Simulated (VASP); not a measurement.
# Ge2W (I4/mmm) in VASP: notebook, part 2 of 2

VASP 6.6.1.

### 4 Single point, PBE

Input file INCAR:

```
PREC = Accurate
ENCUT = 520
EDIFF = 1E-6
ISMEAR = -1
SIGMA = 0.1
LREAL = F
LASPH = T
NELM = 100
ALGO = Normal
ISIF = 2
LWAVE = F
LCHARG = T
GGA = PE
LELF = T
LVHAR = T
NBANDS = 28
```

Input file KPOINTS:

```
regular mesh
0
Gamma
  6 6 6
```

Input file POSCAR:

```
Ge2W
1.0
    0.0000000000      3.3212950000      0.0000000000
    3.3212950000      0.0000000000      0.0000000000
    1.6606470000      1.6606470000     -4.0975970000
Ge W
2 1
Direct
    0.3333000000      0.3333000000      0.3334000000
    0.6667000000      0.6667000000      0.6666000000
    0.0000000000      0.0000000000      0.0000000000
```

Potentials or basis: VASP PAW PBE potentials, release 64 (Ge_d, W_sv).

Launch:

```bash
> cat potpaw_PBE.64/Ge_d/POTCAR potpaw_PBE.64/W_sv/POTCAR > POTCAR
> mpirun -np 1 vasp_std > vasp.out
```

OUTCAR:

```text
PREC = Accurate
   ENCUT = 520
   EDIFF = 1E-6
   ISMEAR = -1
   LREAL = F
   LASPH = T
   NELM = 100
   ISIF = 2
   GGA = PE

 ion  position               nearest neighbor table
   1  0.333  0.333  0.333-   2 2.72   2 2.72   2 2.72   2 2.72   3 2.72   3 2.72   3 2.72   3 2.72
                             3 2.73   2 2.73
   2  0.667  0.667  0.667-   1 2.72   1 2.72   1 2.72   1 2.72   3 2.72   3 2.72   3 2.72   3 2.72
                             3 2.73   1 2.73
   3  0.000  0.000  0.000-   1 2.72   2 2.72   2 2.72   2 2.72   1 2.72   1 2.72   2 2.72   1 2.72
                             1 2.73   2 2.73

  LATTYP: Found a body centered tetragonal cell.
 ALAT       =     3.3212950000
 C/A-ratio  =     2.4674694660

  Lattice vectors:

 A1 = (  -1.6606470000,   1.6606480000,   4.0975970000)
 A2 = (   1.6606480000,  -1.6606470000,   4.0975970000)
 A3 = (   1.6606470000,   1.6606470000,  -4.0975970000)

Analysis of symmetry for initial positions (statically):
=====================================================================
 Subroutine PRICEL returns:
 Original cell was already a primitive cell.

 Routine SETGRP: Setting up the symmetry group for a
 body centered tetragonal supercell.

 Subroutine GETGRP returns: Found 16 space group operations
 (whereof 16 operations were pure point group operations)
 out of a pool of 16 trial point group operations.

The static configuration has the point symmetry D_4h.

Analysis of symmetry for dynamics (positions and initial velocities):
=====================================================================
 Subroutine PRICEL returns:
 Original cell was already a primitive cell.

 Routine SETGRP: Setting up the symmetry group for a
 body centered tetragonal supercell.

 Subroutine GETGRP returns: Found 16 space group operations
 (whereof 16 operations were pure point group operations)
 out of a pool of 16 trial point group operations.

The dynamic configuration has the point symmetry D_4h.

[... 113 lines left out ...]
   EMIN   =  10.00;   EMAX   =-10.00  energy-range for DOS
   EFERMI =   0.00;   METHOD = LEGACY
   ISMEAR =    -1;   SIGMA  =   0.10  broadening in eV -4-tet -1-fermi 0-gaus
   EFERMI_NEDOS =   21; number of points for ismear=-14 and -15
   IALGO  =     38    algorithm
   IMIX   =      4    mixing-type and parameters
     AMIX     =   0.40;   BMIX     =  1.00
     AMIX_MAG =   1.60;   BMIX_MAG =  1.00
  volume/ion in A,a.u.               =      15.07       101.68
  Fermi-wavevector in a.u.,A,eV,Ry     =   1.597509  3.018854 34.722528  2.552034
  Thomas-Fermi vector in A             =   2.695104
   LORBIT       =      0    0 simple, 1 ext, 2 COOP (PROOUT), +10 PAW based schemes
   GGA     = PE    functional components
   LHFCALC =     F    Hartree Fock is set to
   AEXX    =    0.0000 exact exchange contribution
   IVDW    =     0    specifies the selected vdW correction
   LEPSILON=     F    determine dielectric tensor
   LRPA    =     F    only Hartree local field effects (RPA)
 non-spin polarized calculation
  energy-cutoff  :      520.00
  volume of cell :       45.20
 maximum number of plane-waves:      1236
 NGX is ok and might be reduce to    28
   NGX = 13   NGY = 13   NGZ = 17

 number of electron      42.0000007 magnetization

 Free energy of the ion-electron system (eV)
  ---------------------------------------------------
  ext. energy  EPLUGINS =         0.00000000
  ---------------------------------------------------
  free energy    TOTEN  =       -21.73779296 eV

  energy without entropy =      -21.70275130  energy(sigma->0) =      -21.72027213

 E-fermi :  10.2683     XC(G=0): -12.9784

 val. band max:       10.2680139433   @ k =   0.5000   0.0000  -0.0000
 cond. band min:      10.3328256636   @ k =   0.3333   0.3333  -0.0000
 fundamental gap:      0.0648117203
 Fermi energy:        10.2682620305

 k-point     1 :       0.0000    0.0000    0.0000
  band No.  band energies     occupation
      1     -63.7798      2.00000
      2     -28.0245      2.00000
      3     -27.9736      2.00000
      4     -27.9736      2.00000
      5     -14.5470      2.00000
      6     -14.5399      2.00000
[... 733 lines left out ...]
     27      17.6988      0.00000
     28      18.9668      0.00000

 [... further k-points ...]
[... 5 lines left out ...]
  --------------------------------------------------------------------------------------
  -------------------------------------------------------------------------------------
  Total        1.1345648      1.1345648      1.4192122      0.0000000      0.0000002      0.0000002
  in kB       40.2157114     40.2157114     50.3053043      0.0000000      0.0000061      0.0000061
  external PRESSURE =      43.5789090 kB  Pullay stress =       0.0000000 kB

 VOLUME and BASIS-vectors are now :
 -----------------------------------------------------------------------------
  energy-cutoff  :      520.00
  volume of cell :       45.20
      direct lattice vectors                 reciprocal lattice vectors
     0.000000000  3.321295000  0.000000000     0.000000000  0.301087377  0.122022700
     3.321295000  0.000000000  0.000000000     0.301087377  0.000000000  0.122022700
     1.660647000  1.660647000 -4.097597000     0.000000000  0.000000000 -0.244045473

 POSITION                                       TOTAL-FORCE (eV/Angst)
 -----------------------------------------------------------------------------------
      1.66065      1.66065     -1.36614         0.000000      0.000000      0.572219
      3.32129      3.32129     -2.73146        -0.000000     -0.000000     -0.572219
      0.00000      0.00000      0.00000        -0.000000     -0.000000      0.000000
 -----------------------------------------------------------------------------------
    total drift:                                0.000000      0.000000     -0.000000

  FREE ENERGIE OF THE ION-ELECTRON SYSTEM (eV)
  ---------------------------------------------------
  free  energy   TOTEN  =       -21.7377929555 eV

  energy  without entropy=      -21.7027512961  energy(sigma->0) =      -21.72027213
```

stdout:

```text
POSCAR found type information on POSCAR GeW
 POSCAR found :  2 types and       3 ions
 scaLAPACK will be used
 LDA part: xc-table for (Slater+PW92), standard interpolation
 POSCAR, INCAR and KPOINTS ok, starting setup
 FFT: planning ... GRIDC
 FFT: planning ... GRID_SOFT
 FFT: planning ... GRID
 WAVECAR not read
 entering main loop
```

Wall time 17 s (1 thread of Intel Xeon 6975P-C (Granite Rapids), shared host); peak memory 0.19 GiB.

Results:

```yaml
Free_energy: -21.7378 eV
Pressure: 4.4 GPa
Largest_force: 0.572 eV/Å
Band_gap_on_the_k_mesh: none (metal or under the smearing width)
```

Forces on the atoms (eV/Å):
```
Ge   0.000  0.000  0.572
Ge   0.000  0.000 -0.572
W    0.000  0.000  0.000
```

Stress tensor (GPa, compression positive):
```
4.02 0.00 0.00
0.00 4.02 0.00
0.00 0.00 5.03
```

Levels at points of the mesh, in eV from the Fermi level:
```csv
k point,band 17,band 18,band 19,band 20,band 21,band 22,band 23,band 24,band 25,band 26
"(0.00, 0.00, 0.00)",-4.87,-2.76,-2.58,-2.58,0.78,2.16,3.57,3.57,3.98,4.76
"(0.50, 0.00, 0.00)",-5.36,-4.62,-2.39,-2.28,0.00,2.31,3.09,3.16,3.72,6.25
"(0.50, 0.50, 0.00)",-6.42,-5.66,-4.56,-2.81,-1.30,2.53,2.57,2.57,3.72,4.04
"(0.00, 0.00, 0.50)",-3.01,-2.07,-0.76,-0.76,-0.39,-0.39,0.82,2.80,3.98,7.22
```

Caveat: the cell's inner coordinates are idealised or old, which leaves forces on the atoms.
